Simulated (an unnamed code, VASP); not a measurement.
# HfS2 in two plane-wave programs

One calculation is typed for both programs; each brings its own data sets. How far apart do they land? Of the first pair: The cell is taken from a series of runs on this material, whose earlier steps may have relaxed, scaled, displaced or heated it; both programs get it as it stands.

Calculated with the unnamed code; plane waves, with VASP 6.6.1 beside it; PBE.

### 1. The starting structure

The structure is trigonal, space group P-3m1 (No. 164). Conventional cell: a = 3.652 Å, b = 3.652 Å, c = 6.858 Å, α = 90.00°, β = 90.00°, γ = 120.00°. Nearest to Hf lie 6 S at 2.56 Å. Nearest to S lie 3 Hf at 2.56 Å. Farther neighbours and most contacts between anions are not listed.

### 2. VASP: relaxation of cell and atoms, PBE

The relaxed volume is the usual yardstick between codes: in a stiff, nearly cubic crystal its relative difference is about their pressure difference at one cell divided by the bulk modulus.

Lines of VASP's logs that name or quote its potential files are left out.

File INCAR:

```
SYSTEM = HfS2
PREC = Accurate
ENCUT = 500
EDIFF = 1E-07
NELM = 120
ISMEAR = 0
SIGMA = 0.02
LREAL = .FALSE.
ALGO = Normal
GGA = PE
NBANDS = 17
LASPH = .TRUE.
LORBIT = 11
LWAVE = .FALSE.
LCHARG = .FALSE.
ISIF = 3
IBRION = 2
NSW = 80
EDIFFG = -0.005
GGA_COMPAT = .FALSE.
NELMIN = 4
EFERMI = MIDGAP
KPAR = 2
```

File POSCAR:

```
HfS2
1.0
    3.6517680000      0.0000000000      0.0000000000
   -1.8258840000      3.1625240000      0.0000000000
    0.0000000000      0.0000000000      6.8575370000
Hf S
1 2
Direct
    0.0000000000      0.0000000000      0.0000000000
    0.6666666667      0.3333333333      0.7890521043
    0.3333333333      0.6666666667      0.2109478957
```

File KPOINTS:

```
Automatic mesh
0
Gamma
9 9 4
0 0 0
```

PAW data sets: Hf_pv and S (PBE family, release 64).

On the command line:

```bash
mpirun -np 2 vasp_std
```

Numbers of over 12 decimals in the logs are rounded to 6 here.

The log of the run:

```text
[banner, memory and clock lines left out]
running    2 mpi-ranks, on    1 nodes
 distrk:  each k-point on    1 cores,    2 groups
 distr:  one band on    1 cores,    1 groups

 POSCAR found type information on POSCAR HfS
 POSCAR found :  2 types and       3 ions
 LDA part: xc-table for (Slater+PW92), standard interpolation
 POSCAR, INCAR and KPOINTS ok, starting setup
 FFT: planning ... GRIDC
 FFT: planning ... GRID_SOFT
 FFT: planning ... GRID
 WAVECAR not read
 entering main loop
       N       E                     dE             d eps       ncg     rms          rms(c)
DAV:   1     0.967455279513E+02    0.96746E+02   -0.10546E+04  1486   0.109E+03
DAV:   2    -0.184288799300E+02   -0.11517E+03   -0.11211E+03  1922   0.239E+02
DAV:   3    -0.247315222511E+02   -0.63026E+01   -0.62823E+01  2004   0.490E+01
DAV:   4    -0.248217574313E+02   -0.90235E-01   -0.90181E-01  2057   0.674E+00
DAV:   5    -0.248238619665E+02   -0.21045E-02   -0.21041E-02  2070   0.956E-01    0.478E+01
DAV:   6    -0.230320249498E+02    0.17918E+01   -0.49646E+00  1716   0.107E+01    0.361E+01
DAV:   7    -0.230006412124E+02    0.31384E-01   -0.17868E+00  1936   0.767E+00    0.336E+00
DAV:   8    -0.229334445360E+02    0.67197E-01   -0.32306E-01  1759   0.317E+00    0.181E+00
DAV:   9    -0.229308192520E+02    0.26253E-02   -0.27453E-02  1969   0.102E+00    0.786E-01
DAV:  10    -0.229309599295E+02   -0.14068E-03   -0.33925E-03  1952   0.303E-01    0.340E-01
DAV:  11    -0.229310400692E+02   -0.80140E-04   -0.16074E-04  1817   0.884E-02    0.145E-01
DAV:  12    -0.229310502294E+02   -0.10160E-04   -0.34872E-05  1789   0.344E-02    0.403E-02
DAV:  13    -0.229310550385E+02   -0.48091E-05   -0.11835E-05  1707   0.201E-02    0.147E-02
DAV:  14    -0.229310555882E+02   -0.54966E-06   -0.15730E-06  1987   0.881E-03    0.626E-03
DAV:  15    -0.229310556760E+02   -0.87828E-07   -0.11045E-07  1510   0.207E-03
   1 F= -.22931056E+02 E0= -.22931056E+02  d E =-.229311E+02
[...]
2 F= -.22930509E+02 E0= -.22930509E+02  d E =0.546578E-03
[...]
3 F= -.22931813E+02 E0= -.22931813E+02  d E =-.757675E-03
[...]
4 F= -.22931813E+02 E0= -.22931813E+02  d E =-.757565E-03
[...]
5 F= -.22931823E+02 E0= -.22931823E+02  d E =-.100995E-04
[...]
6 F= -.22931827E+02 E0= -.22931827E+02  d E =-.141742E-04
[...]
7 F= -.22931828E+02 E0= -.22931828E+02  d E =-.145635E-04
 curvature:  -0.97 expect dE=-0.435E-05 dE for cont linesearch -0.661E-07
 ZBRENT: bisectioning
 opt :   1.4619  next Energy=   -22.931829 (dE=-0.153E-04)
 bond charge predicted
       N       E                     dE             d eps       ncg     rms          rms(c)
DAV:   1    -0.229318301080E+02   -0.22769E-05   -0.25666E-04  1481   0.101E-01    0.230E-02
DAV:   2    -0.229318280028E+02    0.21052E-05   -0.16809E-05  1970   0.228E-02    0.960E-03
DAV:   3    -0.229318275171E+02    0.48566E-06   -0.86899E-07  1866   0.607E-03    0.614E-03
DAV:   4    -0.229318271350E+02    0.38215E-06   -0.42956E-07  1914   0.437E-03    0.234E-03
DAV:   5    -0.229318270409E+02    0.94024E-07   -0.38044E-08   799   0.138E-03
   8 F= -.22931827E+02 E0= -.22931827E+02  d E =-.138001E-04
 curvature: -11.03 expect dE=-0.375E-04 dE for cont linesearch -0.809E-05
 trial: gam=-0.00358 g(F)=  0.145E-05 g(S)=  0.196E-05 ort = 0.331E-05 (trialstep = 0.100E+01)
 search vector abs. value=  0.338E-05
 reached required accuracy - stopping structural energy minimisation
```

From OUTCAR (step 2):

```text
ion  position               nearest neighbor table
   1  0.000  0.000  0.000-   2 2.56   3 2.56   2 2.56   3 2.56   2 2.56   3 2.56
   2  0.667  0.333  0.789-   1 2.56   1 2.56   1 2.56
   3  0.333  0.667  0.211-   1 2.56   1 2.56   1 2.56

  LATTYP: Found a hexagonal cell.
 ALAT       =     3.6517680000
 C/A-ratio  =     1.8778676521

 Subroutine GETGRP returns: Found 12 space group operations
 (whereof 12 operations were pure point group operations)

The static configuration has the point symmetry D_3d.

 Found     43 irreducible k-points:

   k-points           NKPTS =     43   k-points in BZ     NKDIM =     43   number of bands    NBANDS=     17

   dimension x,y,z NGX =    28 NGY =   28 NGZ =   50
   dimension x,y,z NGXF=    56 NGYF=   56 NGZF=  100

   ENCUT  =  500.0 eV  36.75 Ry    6.06 a.u.   6.66  6.66 12.50*2*pi/ulx,y,z

   NELECT =      22.0000    total number of electrons

 k-points in reciprocal lattice and weights: Automatic mesh
   0.00000000  0.00000000  0.00000000       0.003
   0.11111111  0.00000000  0.00000000       0.019
   0.22222222  0.00000000  0.00000000       0.019
   0.33333333  0.00000000  0.00000000       0.019
   0.44444444  0.00000000  0.00000000       0.019
   0.11111111  0.11111111  0.00000000       0.019
   0.22222222  0.11111111  0.00000000       0.037
   0.33333333  0.11111111  0.00000000       0.037
   0.44444444  0.11111111  0.00000000       0.019
[...]
0.33333333  0.22222222  0.50000000       0.037
   0.33333333  0.33333333  0.50000000       0.006

 average (electrostatic) potential at core
       1 -40.7417       2 -88.5970       3 -88.5970

 E-fermi :   2.3697

 k-point     1 :       0.0000    0.0000    0.0000
  band No.  band energies     occupation
    ...
      7      -0.8677      2.00000
      8      -0.8677      2.00000
      9       1.2428      2.00000
     10       1.7309      2.00000
     11       1.7309      2.00000
     12       3.8156      0.00000
     13       3.8156      0.00000
     14       4.4505      0.00000
     15       6.9978      0.00000
     16       7.4314      0.00000
    ...

 k-point     2 :       0.1111    0.0000    0.0000
  band No.  band energies     occupation
    ...
      7      -1.1016      2.00000
      8      -0.7959      2.00000
      9       0.9108      2.00000
     10       1.4144      2.00000
     11       1.4234      2.00000
     12       3.8207      0.00000
     13       4.2190      0.00000
     14       4.6885      0.00000
     15       6.9106      0.00000
     16       7.3709      0.00000
    ...

 k-point     3 :       0.2222    0.0000    0.0000
  band No.  band energies     occupation
    ...
      7      -1.4188      2.00000
      8      -0.6483      2.00000
      9      -0.4210      2.00000
     10       0.9332      2.00000
     11       1.4155      2.00000
     12       3.5428      0.00000
     13       4.9105      0.00000
     14       5.1881      0.00000
     15       6.9162      0.00000
     16       7.4107      0.00000
    ...

  Total       -0.0026520     -0.0026520     -0.0103703      0.0000000      0.0000000      0.0000000
  in kB       -0.0539470     -0.0539470     -0.2109562      0.0000000      0.0000000      0.0000000
  external PRESSURE =      -0.1062834 kB  Pullay stress =       0.0000000 kB

  energy-cutoff  :      500.00
  volume of cell :       78.76
      direct lattice vectors                 reciprocal lattice vectors
     3.644047463  0.000000000  0.000000000     0.274420136  0.158436532 -0.000000000
    -1.822023731  3.155837818 -0.000000000     0.000000000  0.316873064 -0.000000000
    -0.000000000  0.000000000  6.848753201    -0.000000000  0.000000000  0.146011978

 POSITION                                       TOTAL-FORCE (eV/Angst)
 -----------------------------------------------------------------------------------
      0.00000      0.00000      0.00000         0.000000     -0.000000      0.000000
      1.82202      1.05195      5.40471         0.000000     -0.000000     -0.003874
     -0.00000      2.10389      1.44404        -0.000000      0.000000      0.003874
 -----------------------------------------------------------------------------------
    total drift:                                0.000000      0.000000      0.000000

  FREE ENERGIE OF THE ION-ELECTRON SYSTEM (eV)
  ---------------------------------------------------
  free  energy   TOTEN  =       -22.9318270409 eV

  energy  without entropy=      -22.9318270409  energy(sigma->0) =      -22.93182704

 reached required accuracy - stopping structural energy minimisation

 total charge
# of ion       s       p       d       tot
------------------------------------------
    1        0.309   6.518   1.417   8.244
    2        1.341   2.428   0.000   3.769
    3        1.341   2.428   0.000   3.769
--------------------------------------------------
tot          2.990  11.374   1.417  15.782

[... 3 further parts left out ...]
```

Harder data sets than Hf_pv exist (the GW ones), and pressures, volumes and forces can shift noticeably with them. The run keeps the 12 symmetry operations of its start, so it cannot find a distortion of lower symmetry.

### 3. The unnamed code: relaxation of cell and atoms, PBE

The unnamed code runs on its default PAW (the set named soft_2) files.

The same cell, functional, mesh and smearing now go to the unnamed code, which takes its cutoff from its data sets.

File input.yaml:

```yaml
crystal:
  lattice:
    - [3.6517684102, 0.0, 0.0]
    - [-1.8258842051, 3.162524212, 0.0]
    - [0.0, 0.0, 6.8575365321]
  atoms:
    - { symbol: Hf, position: [0.0, 0.0, 0.0] }
    - { symbol: S, position: [0.6666666667, 0.3333333333, 0.7890521513] }
    - { symbol: S, position: [0.3333333333, 0.6666666667, 0.2109478487] }
kpoints:
  mp_grid: { grid: [9, 9, 4] }
hamiltonian:
  xc: pbe
scf:
  occupations: { method: gaussian, width: 0.02 }
output:
  forces: true
  stress: true
  eigenvalues: true
  write_density: true
  write_potential: true
  elf: true
  volumetric_format: npy
relax:
  adjacent_minimum: "off"
  f_tol: 0.005
  max_steps: 80
  cell: { stress_tol: 0.05 }
```

On the command line:

```bash
dft run input.yaml --threads 8 --pin off --max-ram 14336MiB --backend cpu --events-out ev --progress --plain --runs-dir out
```

The log of the run:

```text
Engine: dft, x86_64-unknown-linux-gnu
Pseudopotentials: kind: paw
Pseudopotential: Hf, paw, valence charge 26, recommended cutoff 420 eV (normal), Hf.paw
Pseudopotential: S, paw, valence charge 6, recommended cutoff 420 eV (normal), S.paw
Functional definition: PBE
  parameter kappa = 0.804
  parameter beta = 0.066725
  exchange = pbe_x(kappa = kappa, mu = beta*pi^2/3)
  correlation = pbe_c(beta = beta)
Crystal: 3 atoms, lattice volume = 79.196 Å³
Basis set: ecut = 420 eV, 1511 PW (Γ), exchange–correlation on 50×50×96 points (8 copies of the dense FFT grid, shifted against one another)
Bands: 23, of which v1, the nominal top of the filled ones, is band 19 counted from 1 (18 counted from 0)
Symmetry: 12 space group operations
Space group: P-3m1 (ITA 164), of the structure as read, at distance tolerance 4.3e-5 Å
k-points: 43 of 324
Non-local potential: Hf, projectors of the file, l = 0: 3, l = 1: 2, l = 2: 2, l = 3: 3
Non-local potential: S, projectors of the file, l = 0: 2, l = 1: 2, l = 2: 2
PAW form: soft (Blöchl's): semilocal exchange-correlation on the pseudo side does not see the compensation charge
PAW one-centre angular grid: Hf, 590 points (default); XC on 64 Gauss nodes
PAW one-centre angular grid: S, 110 points (default); XC on 64 Gauss nodes
Initial density: superposition of atomic densities (neutral atoms: chi_scale 0, normalization atom), corrected by the library's trained network
Initial wavefunctions: pseudopotential atomic-orbital guess
Functional: x = pbe(κ = 0.804, μ = 0.219515), c = pbe(β = 0.066725)
SCF iter   1: F=—  HF=-17530.213294 eV  |F-HF|=—  |Δ(HF+E_count)|=         —  Δρ=1.47e-3  dr2=2.70e-3  ethr=1.77e-3  ⟨swp⟩=6.0  Hψ=4368  notcnv=0
preconditioner: auto → Resta (q_TF=auto, 2.414 Å⁻¹)  ε∞=4.8  [insulator: Δε(μ)=1.268 eV  Ē_g=11.681 eV  σ=0.020 eV  W_gap=1.00  n_scr=22 (ndim 8)  ℏωp=22.9 eV  f_vac=0.220  D(μ)=0.00/eV (n_scr^D=0)  ε∞_Penn≈4.8]
SCF iter   2: F=—  HF=-17530.212144 eV  |F-HF|=—  |Δ(HF+E_count)|=   1.15e-3  Δρ=8.73e-4  dr2=6.63e-4  ethr=7.11e-6  ⟨swp⟩=2.1  Hψ=2175  notcnv=0
SCF iter   3: F=—  HF=-17530.212300 eV  |F-HF|=—  |Δ(HF+E_count)|=   1.56e-4  Δρ=2.34e-4  dr2=1.86e-4  ethr=1.75e-6  ⟨swp⟩=2.0  Hψ=1283  notcnv=0
SCF iter   4: F=—  HF=-17530.212303 eV  |F-HF|=—  |Δ(HF+E_count)|=   2.94e-6  Δρ=8.68e-5  dr2=1.65e-5  ethr=4.90e-7  ⟨swp⟩=2.4  Hψ=1570  notcnv=0
SCF iter   5: F=—  HF=-17530.212389 eV  |F-HF|=—  |Δ(HF+E_count)|=   8.69e-5  Δρ=7.21e-5  dr2=7.27e-6  ethr=4.33e-8  ⟨swp⟩=2.0  Hψ=1792  notcnv=0
SCF iter   6: F=—  HF=-17530.212393 eV  |F-HF|=—  |Δ(HF+E_count)|=   3.56e-6  Δρ=1.99e-5  dr2=5.40e-7  ethr=1.91e-8  ⟨swp⟩=2.0  Hψ=1621  notcnv=0
SCF iter   7: F=-17530.212393 eV  HF=-17530.212393 eV  |F-HF|=4.36e-8  |Δ(HF+E_count)|=   4.18e-7  Δρ=7.65e-6  dr2=6.68e-8  ethr=2.63e-10  ⟨swp⟩=10.0  Hψ=7753  notcnv=0
SCF 1 converged in 7 iterations: F = -17530.212393 eV  dr2 = 6.68e-8
  greatest PAW one-centre occupation: 0.999 electrons in one spin orbital (limit 2), on the Hf atom at site 0 (counted from 0), in its partial waves of l = 0
relax step   1: F+E_penalty+E_count = -17530.21239350 eV  Δ(F+E_penalty+E_count) = +0.000e0 eV  max|allowed force component| = 1.161e-3 eV/Å  Δτ_max = 0.0000 Å  P = -0.000 GPa  Ω = 79.196 Å³  (7 SCF iters, dr2 threshold 1.00e-7 eV, accepted)
Initial density: handed on by an earlier stage of this run
Initial wavefunctions: pseudopotential atomic-orbital guess (no wavefunctions were taken with the density)
iter 1 solved again at ethr=2.89e-7 eV; its pass at ethr=3.10e-3 eV (dr2=1.10e-4 eV) is discarded
SCF iter   1: F=—  HF=-17530.212313 eV  |F-HF|=—  |Δ(HF+E_count)|=         —  Δρ=7.51e-6  dr2=6.17e-8  ethr=2.89e-7  ⟨swp⟩=4.0  Hψ=7240  notcnv=0
eigensolver tolerance schedule: the retry pair's looser diagonalisation over-reported the residual by 1779.48 of it (diagonalisation noise at 0.20 of the residual, at the tolerance the schedule requests for it); recorded, not acted on — ethr = c·dr2/N_el stays at c = 1.0e-1
preconditioner: auto → Resta (q_TF=auto, 2.414 Å⁻¹)  ε∞=4.8  [insulator: Δε(μ)=1.273 eV  Ē_g=11.680 eV  σ=0.020 eV  W_gap=1.00  n_scr=22 (ndim 8)  ℏωp=22.9 eV  f_vac=0.219  D(μ)=0.00/eV (n_scr^D=0)  ε∞_Penn≈4.8]
SCF iter   2: F=—  HF=-17530.212393 eV  |F-HF|=—  |Δ(HF+E_count)|=   8.06e-5  Δρ=5.11e-6  dr2=2.68e-8  ethr=1.62e-10  ⟨swp⟩=2.7  Hψ=1958  notcnv=0
SCF iter   3: F=—  HF=-17530.212394 eV  |F-HF|=—  |Δ(HF+E_count)|=   3.08e-8  Δρ=1.29e-6  dr2=2.95e-9  ethr=7.05e-11  ⟨swp⟩=2.0  Hψ=1295  notcnv=0
SCF iter   4: F=—  HF=-17530.212394 eV  |F-HF|=—  |Δ(HF+E_count)|=   3.40e-9  Δρ=6.34e-7  dr2=7.07e-10  ethr=7.75e-12  ⟨swp⟩=2.0  Hψ=1630  notcnv=0
SCF iter   5: F=—  HF=-17530.212394 eV  |F-HF|=—  |Δ(HF+E_count)|=  3.13e-10  Δρ=3.78e-7  dr2=1.95e-10  ethr=1.86e-12  ⟨swp⟩=2.0  Hψ=1806  notcnv=0
SCF iter   6: F=-17530.212394 eV  HF=-17530.212394 eV  |F-HF|=3.64e-12  |Δ(HF+E_count)|=  1.27e-10  Δρ=8.48e-8  dr2=2.14e-11  ethr=1.00e-12  ⟨swp⟩=5.0  Hψ=5650  notcnv=0
SCF 2 converged in 6 iterations: F = -17530.212394 eV  dr2 = 2.14e-11
relax step   2: F+E_penalty+E_count = -17530.21239352 eV  Δ(F+E_penalty+E_count) = -1.931e-8 eV  max|allowed force component| = 1.120e-3 eV/Å  Δτ_max = 0.0000 Å  P = -0.000 GPa  Ω = 79.196 Å³  stress off target by 4.43e-3 GPa  SCF on the basis re-selected at this cell (its energy is not comparable with the rows above)  (6 SCF iters)
basis re-selected at this cell: Δ(F+E_penalty+E_count) = -1.931e-8 eV, ΔP = +0.000 GPa vs the last step (what re-selecting the basis moved, of the pressure what is left beyond the Pulay correction that the steps carried, after the strain that the cell walked since its last selection, with what the two solves' SCF thresholds leave and, on support functions, any second-order correction that the steps lacked; it is no m [...]
SCF converged after 6 iterations
Free energy (F): -17530.212394 eV
Harris-Foulkes:  -17530.212394 eV  (|F-HF|=3.64e-12)
Internal energy: -17530.212394 eV  (E = F + TS)
E sigma→0 (E₀):  -17530.212394 eV
Fermi energy:    7.198804 eV
--- Per-component energies (eV) ---
  E_band       = -298.983291
  E_kinetic    = 633.018025
  E_local      = -9594.017241  (includes V_loc(G=0)·N_el)
  E_nonlocal   = -1187.009531
  E_hartree    = 4436.734818
  E_xc         = -493.573525
  E_vxc        = -440.054902  (∫ρ·V_xc dr)
  E_paw        = -8127.192936  (= ΣΔE_a)
  E_vpaw       = 1415.610394  (= ΣTr[D̂ρ^β])
  E_aug_tail   = 0.000002  (compensation charges beyond the density's cutoff)
  E_ewald      = -3198.172004
  E_smearing   = -0.000000  (= −TS)
  E_closure    = 0.000000  (closes the sum)
  Σ components = -17530.212394   (vs F -17530.212394, Δ=0.00e0)
--- Forces (eV/Å), atoms counted from 1 ---
  atom   1  Hf     0.00000000     0.00000000     0.00000000
  atom   2  S      0.00000000     0.00000000     0.00112041
  atom   3  S      0.00000000     0.00000000    -0.00112041
  max |Σ_I F_I| component: 0.00e0 eV/Å
--- Stress (GPa, compression-positive) ---
        0.002055       0.000000       0.000000
        0.000000       0.002055       0.000000
       -0.000000       0.000000      -0.004429
  P = ⅓ Tr σ = -0.0001 GPa (-0.001 kbar)
--- Band table (eV; the first three rows and the last of 43) ---
  k-point 0: bands = [... 15 lower, 3.9553, 6.0890, 6.5626, 6.5626, 8.6316, 8.6316, 9.2716, 11.7770]
  k-point 1: bands = [... 15 lower, 3.9575, 5.7373, 6.5541, 6.5541, 8.6287, 8.6287, 9.3963, 12.2557]
  k-point 2: bands = [... 15 lower, 3.9597, 5.3938, 6.5457, 6.5457, 8.6258, 8.6258, 9.4819, 12.2941]
  k-point 42: bands = [... 15 lower, 3.1641, 4.7588, 4.7821, 4.7821, 9.3665, 10.1072, 10.1072, 12.6023]
--- Relaxed structure (1 steps of the walk, 1 accepted, 1 SCFs on fresh bases) ---
  F+E_penalty+E_count = -17530.21239352 eV   max|allowed force component| = 1.120e-3 eV/Å   (the final SCF, on the basis selected at the relaxed cell)
  cell:  # Å, volume = 79.1964 Å³
    - [3.651768, 0.0, 0.0]
    - [-1.825884, 3.162524, 0.0]
    - [0.0, 0.0, 6.8575365321]
  atoms:
    - { symbol: Hf, position: [0.0, 0.0, 0.0] }
    - { symbol: S, position: [0.666667, 0.333333, 0.789052] }
    - { symbol: S, position: [0.333333, 0.666667, 0.210948] }
```

It took 0.77 s on 8 threads of AMD EPYC 9R45 (Zen 5), shared host; peak memory 0.56 GiB.

### 4. Comparison

Known differences besides the potentials themselves: the data sets hold 38 valence electrons in the unnamed code (on its default PAW (the set named soft_2) files) and 22 in VASP; the cutoff is 420 eV in the unnamed code and 500 eV in VASP; the unnamed code adds a Pulay correction to the stress that steers its cell, VASP none. Total energies have different zeros and are not compared.

Compared:

```csv
quantity,unnamed code,VASP,difference
volume (Å³),79.20,78.76,+0.55 %
"edge a after relaxation, in the typed setting (Å)",3.652,3.644,+0.21 %
"edge c after relaxation, in the typed setting (Å)",6.857,6.849,+0.13 %
```

### 5. The unnamed code: relaxation, PBE

The two programs are compared at the cell with which this relaxation starts, whose forces are those of its first step.

The structure compared here is the start of the unnamed-code relaxation; VASP solves that cell, so the two are compared at the walk's first step.

File input.yaml:

```yaml
crystal:
  lattice:
    - [3.6336453545, 0.0, 0.0]
    - [-1.8168226772, 3.1468291853, 0.0]
    - [0.0, 0.0, 6.8271929098]
  atoms:
    - { symbol: Hf, position: [0.0, 0.0, 0.0] }
    - { symbol: S, position: [0.6666666667, 0.3333333333, 0.789213064] }
    - { symbol: S, position: [0.3333333333, 0.6666666667, 0.210786936] }
kpoints:
  mp_grid: { grid: [9, 9, 4] }
hamiltonian:
  xc: pbe
scf:
  occupations: { method: fixed }
output:
  forces: true
  stress: true
  eigenvalues: true
relax:
  adjacent_minimum: "off"
  f_tol: 0.001
  max_steps: 60
  cell: { stress_tol: 0.01, fix: [volume] }
```

The log of the run:

```text
[...]
Crystal: 3 atoms, lattice volume = 78.065 Å³
Basis set: ecut = 420 eV, 1499 PW (Γ), exchange–correlation on 50×50×96 points (8 copies of the dense FFT grid, shifted against one another)
Bands: 23, of which v1, the nominal top of the filled ones, is band 19 counted from 1 (18 counted from 0)
Symmetry: 12 space group operations
[...]
k-points: 43 of 324
[...]
--- Relaxed structure (4 steps of the walk, 4 accepted, 1 SCFs on fresh bases) ---
[...]
cell:  # Å, volume = 78.0653 Å³
    - [3.650990, -2.9005305537943398e-11, 0]
    - [-1.825495, 3.161850, 5.532604166513124e-19]
    - [0, 1.200324317402651e-18, 6.762478]
  atoms:
    - { symbol: Hf, position: [0, 0, 5.08180594541784e-19] }
    - { symbol: S, position: [0.666667, 0.333333, 0.786070] }
    - { symbol: S, position: [0.333333, 0.666667, 0.213930] }
[key lines of the parts left out:]
SCF converged after 6 iterations
Free energy (F): -17530.212267 eV
Fermi energy:    6.752313 eV
P = ⅓ Tr σ = 0.0395 GPa (0.395 kbar)
```

Wall time 1.6 s (8 threads of AMD EPYC 9R45 (Zen 5), shared host); peak memory 0.56 GiB.

[end of part 1 of 2]

[Lines on the potential files, build, host, timing and source positions are cut from VASP's logs without a mark.]

[Logs are printed without paths, hosts, clocks, repeated set-up lines and the standing remarks that a program may print on its own settings, such as how far it seeks lower states.]

[Hosts, paths, dates, database ids (printed as entryN), source tags and the programs' standing remarks are cut or masked in the printed files.]

[VASP runs that did not converge can be left out without a line of their own.]
